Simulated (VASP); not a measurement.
# NbAu2 (P6/mmm) in VASP: a series of runs

Runs on NbAu2. Level: PBEsol. Tasks: single point.

Program: VASP 6.6.1. These are calculated values, not measurements. Logs are shortened: lines on timing, memory, paths and dates and some standing lists are left out, and cuts for length are marked.

**1. The cell of the first run**

It takes space group P6/mmm (No. 191, hexagonal). The conventional cell has a = 4.579 Å, b = 4.579 Å, c = 2.702 Å, α = 90.00°, β = 90.00°, γ = 120.00°. Nb (site symmetry 6/mmm) has 2 Nb at 2.70 Å and 12 Au at 2.97 Å within 3.6 Å. Within 3.5 Å of Au (site symmetry -6m2) lie 5 Au at 2.64 to 2.70 Å and 6 Nb at 2.97 Å.

**2. Single point, PBEsol**

Input file INCAR:

```
PREC     = Accurate       # precision mode
ENCUT    = 520            # plane-wave cutoff, eV
EDIFF    = 1E-6           # SCF threshold, eV
ISMEAR   = -1             # smearing method
SIGMA    = 0.15           # smearing width, eV
LREAL    = False          # projectors in reciprocal space
LASPH    = True           # aspherical terms in the spheres
NELM     = 60             # most SCF steps
ALGO     = Normal         # electronic algorithm
ISIF     = 2              # what is computed and relaxed
LWAVE    = False          # write WAVECAR
LCHARG   = False          # write CHGCAR
GGA      = PS             # functional
NBANDS   = 24             # bands
```

Input file KPOINTS:

```
regular mesh
0
Gamma
  7 7 11
```

Input file POSCAR:

```
NbAu2
1.0
    4.5790594704      0.0000000000      0.0000000000
   -2.2895297352      3.9655817161      0.0000000000
    0.0000000000      0.0000000000      2.7017444164
Nb Au
1 2
Direct
    0.0000000000      0.0000000000      0.0000000000
    0.3333333333      0.6666666667      0.5000000000
    0.6666666667      0.3333333333      0.5000000000
```

Potentials or basis: VASP PAW PBE potentials, release 64 (Nb_sv, Au).

Command:

```bash
$ cat potpaw_PBE.64/Nb_sv/POTCAR potpaw_PBE.64/Au/POTCAR > POTCAR
$ mpirun -np 1 vasp_std > vasp.out
```

OUTCAR:

```text
PREC = Accurate
   ENCUT = 520
   EDIFF = 1E-6
   ISMEAR = -1
   LREAL = False
   LASPH = True
   NELM = 60
   ISIF = 2
   GGA = PS

 ion  position               nearest neighbor table
   1  0.000  0.000  0.000-   2 2.97   2 2.97   3 2.97   3 2.97   2 2.97   3 2.97   2 2.97   3 2.97
                             3 2.97   3 2.97   2 2.97   2 2.97
   2  0.333  0.667  0.500-   3 2.64   3 2.64   3 2.64   1 2.97   1 2.97   1 2.97   1 2.97   1 2.97
                             1 2.97
   3  0.667  0.333  0.500-   2 2.64   2 2.64   2 2.64   1 2.97   1 2.97   1 2.97   1 2.97   1 2.97
                             1 2.97

  LATTYP: Found a hexagonal cell.
 ALAT       =     4.5790594704
 C/A-ratio  =     0.5900216920

  Lattice vectors:

 A1 = (   4.5790594704,   0.0000000000,   0.0000000000)
 A2 = (  -2.2895297352,   3.9655817161,   0.0000000000)
 A3 = (   0.0000000000,   0.0000000000,   2.7017444164)

Analysis of symmetry for initial positions (statically):
=====================================================================
 Subroutine PRICEL returns:
 Original cell was already a primitive cell.

 Routine SETGRP: Setting up the symmetry group for a
 hexagonal supercell.

 Subroutine GETGRP returns: Found 24 space group operations
 (whereof 24 operations were pure point group operations)
 out of a pool of 24 trial point group operations.

The static configuration has the point symmetry D_6h.

Analysis of symmetry for dynamics (positions and initial velocities):
=====================================================================
 Subroutine PRICEL returns:
 Original cell was already a primitive cell.

 Routine SETGRP: Setting up the symmetry group for a
 hexagonal supercell.

 Subroutine GETGRP returns: Found 24 space group operations
 (whereof 24 operations were pure point group operations)
 out of a pool of 24 trial point group operations.

The dynamic configuration has the point symmetry D_6h.

 Subroutine INISYM returns: Found 24 space group operations
 (whereof 24 operations are pure point group operations),
 and found     1 'primitive' translations

----------------------------------------------------------------------------------------

                                     Primitive cell

  volume of cell :      49.0600

  direct lattice vectors                    reciprocal lattice vectors
     4.579059470  0.000000000  0.000000000     0.218385458  0.126084907  0.000000000
    -2.289529735  3.965581716  0.000000000     0.000000000  0.252169813  0.000000000
     0.000000000  0.000000000  2.701744416     0.000000000  0.000000000  0.370131236

  length of vectors
     4.579059470  4.579059375  2.701744416     0.252169808  0.252169813  0.370131236

  position of ions in fractional coordinates (direct lattice)
     0.000000000  0.000000000  0.000000000
     0.333333333  0.666666667  0.500000000
     0.666666667  0.333333333  0.500000000

  ion indices of the primitive-cell ions
   primitive index   ion index
                 1           1
                 2           2
                 3           3

----------------------------------------------------------------------------------------

 KPOINTS: regular mesh

Automatic generation of k-mesh.
 Grid dimensions read from file:
 generate k-points for:    7    7   11

 Generating k-lattice:

  Cartesian coordinates                     Fractional coordinates (reciprocal lattice)
     0.031197923  0.018012130  0.000000000     0.142857143  0.000000000  0.000000000
     0.000000000  0.036024259  0.000000000     0.000000000  0.142857143  0.000000000
     0.000000000  0.000000000  0.033648294     0.000000000  0.000000000  0.090909091

  Length of vectors
     0.036024258  0.036024259  0.033648294

  Shift w.r.t. Gamma in fractional coordinates (k-lattice)
     0.000000000  0.000000000  0.000000000

 Subroutine IBZKPT returns following result:
 ===========================================

 Found     48 irreducible k-points:

 Following reciprocal coordinates:
            Coordinates               Weight
  0.000000  0.000000  0.000000      1.000000
  0.142857  0.000000  0.000000      6.000000
  0.285714  0.000000  0.000000      6.000000
  0.428571  0.000000  0.000000      6.000000
  0.142857  0.142857  0.000000      6.000000
  0.285714  0.142857  0.000000     12.000000
[... 16 lines left out ...]
  0.428571  0.142857  0.181818     12.000000
  0.285714  0.285714  0.181818     12.000000
 [... further k-points ...]
   k-points           NKPTS =     48   k-points in BZ     NKDIM =     48   number of bands    NBANDS=     24
   number of dos      NEDOS =    301   number of ions     NIONS =      3
   total plane-waves  NPLWV =  25920
   dimension x,y,z NGX =    36 NGY =   36 NGZ =   20
   dimension x,y,z NGXF=    72 NGYF=   72 NGZF=   40
   ions per type =               1   2
   NGX,Y,Z   is equivalent  to a cutoff of  13.07, 13.07, 12.31 a.u.
   NGXF,Y,Z  is equivalent  to a cutoff of  26.14, 26.14, 24.61 a.u.
 SYSTEM =  unknown system
   PREC   = accura    normal or accurate (medium, high low for compatibility)
   ISTART =      0    job   : 0-new  1-cont  2-samecut
   ICHARG =      2    charge: 1-file 2-atom 10-const
   ISPIN  =      1    spin polarized calculation?
   LNONCOLLINEAR =      F non collinear calculations
   LSORBIT =      F    spin-orbit coupling
   LASPH  =      T    aspherical Exc in radial PAW
   ENCUT  =  520.0 eV  38.22 Ry    6.18 a.u.   8.51  8.51  5.02*2*pi/ulx,y,z
   NELM   =     60;   NELMIN=  2; NELMDL= -5     # of ELM steps
   EDIFF  = 0.1E-05   stopping-criterion for ELM
   LREAL  =      F    real-space projection
   EDIFFG = 0.1E-04   stopping-criterion for IOM
   NSW    =      0    number of steps for IOM
   IBRION =     -1    ionic relax: 0-MD 1-quasi-New 2-CG
   NFREE  =      0    steps in history (QN), initial steepest desc. (CG)
   ISIF   =      2    stress and relaxation
   ISYM   =      2    0-nonsym 1-usesym 2-fastsym
   POTIM  = 0.5000    time-step for ionic-motion
   TEBEG  =    0.0;   TEEND  =   0.0 temperature during run
   PSTRESS=    0.0 pullay stress
   NELECT =      35.0000    total number of electrons
   NUPDOWN=      -1.0000    fix difference up-down
   EMIN   =  10.00;   EMAX   =-10.00  energy-range for DOS
   EFERMI =   0.00;   METHOD = LEGACY
   ISMEAR =    -1;   SIGMA  =   0.15  broadening in eV -4-tet -1-fermi 0-gaus
   EFERMI_NEDOS =   21; number of points for ismear=-14 and -15
   IALGO  =     38    algorithm
   IMIX   =      4    mixing-type and parameters
     AMIX     =   0.40;   BMIX     =  1.00
     AMIX_MAG =   1.60;   BMIX_MAG =  1.00
  volume/ion in A,a.u.               =      16.35       110.36
  Fermi-wavevector in a.u.,A,eV,Ry     =   1.462811  2.764313 29.113984  2.139817
  Thomas-Fermi vector in A             =   2.578981
   LORBIT       =      0    0 simple, 1 ext, 2 COOP (PROOUT), +10 PAW based schemes
   GGA     = PS    functional components
   LHFCALC =     F    Hartree Fock is set to
   AEXX    =    0.0000 exact exchange contribution
   IVDW    =     0    specifies the selected vdW correction
   LEPSILON=     F    determine dielectric tensor
   LRPA    =     F    only Hartree local field effects (RPA)
 non-spin polarized calculation
  energy-cutoff  :      520.00
  volume of cell :       49.06
 maximum number of plane-waves:      1354
 NGX is ok and might be reduce to    36
   NGX = 17   NGY = 17   NGZ = 11

 number of electron      35.0000000 magnetization

 Free energy of the ion-electron system (eV)
  ---------------------------------------------------
  ext. energy  EPLUGINS =         0.00000000
  ---------------------------------------------------
  free energy    TOTEN  =       -19.42525217 eV

  energy without entropy =      -19.35894822  energy(sigma->0) =      -19.39210019

 E-fermi :  11.6141     XC(G=0): -13.1554

 val. band max:       11.5928735382   @ k =   0.2857   0.1429   0.4545
 cond. band min:      11.7027806717   @ k =   0.2857   0.2857   0.3636
 fundamental gap:      0.1099071335
 Fermi energy:        11.6140647092

 k-point     1 :       0.0000    0.0000    0.0000
  band No.  band energies     occupation
      1     -43.8626      2.00000
      2     -20.0287      2.00000
      3     -20.0287      2.00000
      4     -18.9967      2.00000
      5       1.4809      2.00000
      6       3.9808      2.00000
[... 16 lines left out ...]
     23      17.8561      0.00000
     24      19.3050      0.00000

 k-point     2 :       0.1429    0.0000    0.0000
  band No.  band energies     occupation
      1     -43.8625      2.00000
      2     -20.0315      2.00000
      3     -20.0286      2.00000
      4     -18.9969      2.00000
      5       1.7329      2.00000
      6       4.0604      2.00000
[... 16 lines left out ...]
     23      16.3398      0.00000
     24      19.6854      0.00000

 k-point     3 :       0.2857    0.0000    0.0000
  band No.  band energies     occupation
      1     -43.8622      2.00000
      2     -20.0378      2.00000
      3     -20.0284      2.00000
      4     -18.9972      2.00000
      5       2.4050      2.00000
      6       4.1858      2.00000
[... 16 lines left out ...]
     23      16.6106      0.00000
     24      20.4926      0.00000

 k-point     4 :       0.4286    0.0000    0.0000
  band No.  band energies     occupation
      1     -43.8619      2.00000
      2     -20.0427      2.00000
      3     -20.0282      2.00000
      4     -18.9975      2.00000
      5       3.1927      2.00000
      6       3.7199      2.00000
[... 16 lines left out ...]
     23      17.5495      0.00000
     24      22.0467      0.00000

 k-point     5 :       0.1429    0.1429    0.0000
  band No.  band energies     occupation
      1     -43.8622      2.00000
      2     -20.0356      2.00000
      3     -20.0289      2.00000
      4     -18.9971      2.00000
      5       2.1930      2.00000
      6       4.2136      2.00000
[... 16 lines left out ...]
     23      16.6113      0.00000
     24      20.0157      0.00000

 k-point     6 :       0.2857    0.1429    0.0000
  band No.  band energies     occupation
      1     -43.8620      2.00000
      2     -20.0400      2.00000
      3     -20.0298      2.00000
      4     -18.9974      2.00000
      5       2.9106      2.00000
      6       3.9292      2.00000
[... 16 lines left out ...]
     23      18.0428      0.00000
     24      20.9722      0.00000
[... 379 lines left out ...]
 k-point    21 :       0.1429    0.1429    0.1818
  band No.  band energies     occupation
      1     -43.8075      2.00000
      2     -19.9815      2.00000
      3     -19.9767      2.00000
      4     -19.4448      2.00000
      5       2.9693      2.00000
      6       4.7166      2.00000
[... 16 lines left out ...]
     23      17.8881      0.00000
     24      19.6482      0.00000

 k-point    22 :       0.2857    0.1429    0.1818
  band No.  band energies     occupation
      1     -43.8073      2.00000
      2     -19.9851      2.00000
      3     -19.9777      2.00000
      4     -19.4443      2.00000
      5       3.6372      2.00000
      6       4.4100      2.00000
[... 16 lines left out ...]
     23      18.7162      0.00000
     24      21.0385      0.00000

 k-point    23 :       0.4286    0.1429    0.1818
  band No.  band energies     occupation
      1     -43.8072      2.00000
      2     -19.9867      2.00000
      3     -19.9782      2.00000
      4     -19.4441      2.00000
      5       4.1699      2.00000
      6       4.1900      2.00000
[... 16 lines left out ...]
     23      18.9414      0.00000
     24      23.1765      0.00000

 k-point    24 :       0.2857    0.2857    0.1818
  band No.  band energies     occupation
      1     -43.8072      2.00000
      2     -19.9846      2.00000
      3     -19.9808      2.00000
      4     -19.4440      2.00000
      5       4.1244      2.00000
      6       4.2930      2.00000
[... 16 lines left out ...]
     23      20.8884      0.00000
     24      21.3135      0.00000

 [... further k-points ...]

------------------------ aborting loop because EDIFF is reached ----------------------------------------

  FORCE on cell =-STRESS in cart. coord.  units (eV):
  Direction    XX          YY          ZZ          XY          YZ          ZX
  --------------------------------------------------------------------------------------
  -------------------------------------------------------------------------------------
  Total        1.7781641      1.7781641      1.8153134      0.0000000      0.0000000      0.0000000
  in kB       58.0704220     58.0704188     59.2836241      0.0000000      0.0000000      0.0000000
  external PRESSURE =      58.4748216 kB  Pullay stress =       0.0000000 kB

 VOLUME and BASIS-vectors are now :
 -----------------------------------------------------------------------------
  energy-cutoff  :      520.00
  volume of cell :       49.06
      direct lattice vectors                 reciprocal lattice vectors
     4.579059470  0.000000000  0.000000000     0.218385458  0.126084907  0.000000000
    -2.289529735  3.965581716  0.000000000     0.000000000  0.252169813  0.000000000
     0.000000000  0.000000000  2.701744416     0.000000000  0.000000000  0.370131236

 POSITION                                       TOTAL-FORCE (eV/Angst)
 -----------------------------------------------------------------------------------
      0.00000      0.00000      0.00000        -0.000000      0.000000      0.000000
     -0.00000      2.64372      1.35087         0.000000     -0.000000     -0.000000
      2.28953      1.32186      1.35087        -0.000000      0.000000      0.000000
 -----------------------------------------------------------------------------------
    total drift:                                0.000000      0.000000     -0.000000

  FREE ENERGIE OF THE ION-ELECTRON SYSTEM (eV)
  ---------------------------------------------------
  free  energy   TOTEN  =       -19.4252521660 eV

  energy  without entropy=      -19.3589482178  energy(sigma->0) =      -19.39210019
```

It took 63 s on 1 thread of AMD EPYC 7R13, shared host; peak memory 0.17 GiB.

Results:

* Free energy: -19.4253 eV
* Pressure: 5.8 GPa
* Band gap on the k mesh: zero (an odd number of electrons rules out a gap without spin polarisation)

Stress tensor (GPa, compression positive):
```
5.81 0.00 0.00
0.00 5.81 0.00
0.00 0.00 5.93
```

Levels at points of the mesh, in eV from the Fermi level:
```
           k point  band 15  band 16  band 17  band 18  band 19  band 20  band 21  band 22
(0.00, 0.00, 0.00)    -3.39    -2.48    -2.29    -2.29     2.91     2.94     2.94     6.24
```

Caveat: the cell stands under pressure; the PAW data sets were made with another functional, which shifts forces and pressure a little; spin-orbit coupling is left out, which moves the levels of the heavy elements.

**3. Single point, PBEsol**

This run uses another cell than the first one, of 16.69 Å³/atom.

Input file INCAR:

```
SYSTEM = NbAu2
ALGO     = Normal         ! electronic algorithm
EDIFF    = 1E-6           ! SCF threshold, eV
ENCUT    = 520            ! plane-wave cutoff, eV
GGA      = PS             ! functional
ISIF     = 2              ! what is computed and relaxed
ISMEAR   = -1             ! smearing method
LASPH    = .True.         ! aspherical terms in the spheres
LCHARG   = .False.        ! write CHGCAR
LREAL    = .False.        ! projectors in reciprocal space
LWAVE    = .False.        ! write WAVECAR
NBANDS   = 24             ! bands
NELM     = 80             ! most SCF steps
PREC     = Accurate       ! precision mode
SIGMA    = 0.15           ! smearing width, eV
```

Input file KPOINTS:

```
k-points
0
Gamma
  7 7 11
  0 0 0
```

Input file POSCAR:

```
NbAu2
1.0
    4.6100000000      0.0000000000      0.0000000000
   -2.3050000000      3.9923770000      0.0000000000
    0.0000000000      0.0000000000      2.7200000000
Nb Au
1 2
Direct
    0.0000000000      0.0000000000      0.0000000000
    0.3333333333      0.6666666667      0.5000000000
    0.6666666667      0.3333333333      0.5000000000
```

Potentials or basis: VASP PAW PBE potentials, release 64 (Nb_sv, Au).

Command:

```bash
$ cat potpaw_PBE.64/Nb_sv/POTCAR potpaw_PBE.64/Au/POTCAR > POTCAR
$ mpirun -np 1 vasp_std > vasp.out
```

Run time: 70 s. Hardware: 1 thread of AMD EPYC 7R13, shared host; peak memory 0.17 GiB.

Results (log left out):

```yaml
Free_energy: -19.4481 eV
Pressure: 1.3 GPa
Band_gap_on_the_k_mesh: zero (an odd number of electrons rules out a gap without spin polarisation)
```

Stress tensor (GPa, compression positive):
```
1.28 0.00 0.00
0.00 1.28 0.00
0.00 0.00 1.37
```

Levels at points of the mesh, in eV from the Fermi level:
| k point | band 16 | band 17 | band 18 | band 19 | band 20 | band 21 |
| --- | --- | --- | --- | --- | --- | --- |
| (0.00, 0.00, 0.00) | -2.42 | -2.21 | -2.21 | 2.82 | 2.86 | 2.86 |

Caveat: the PAW data sets were made with another functional, which shifts forces and pressure a little; spin-orbit coupling is left out, which moves the levels of the heavy elements.

[end of part 1 of 2]
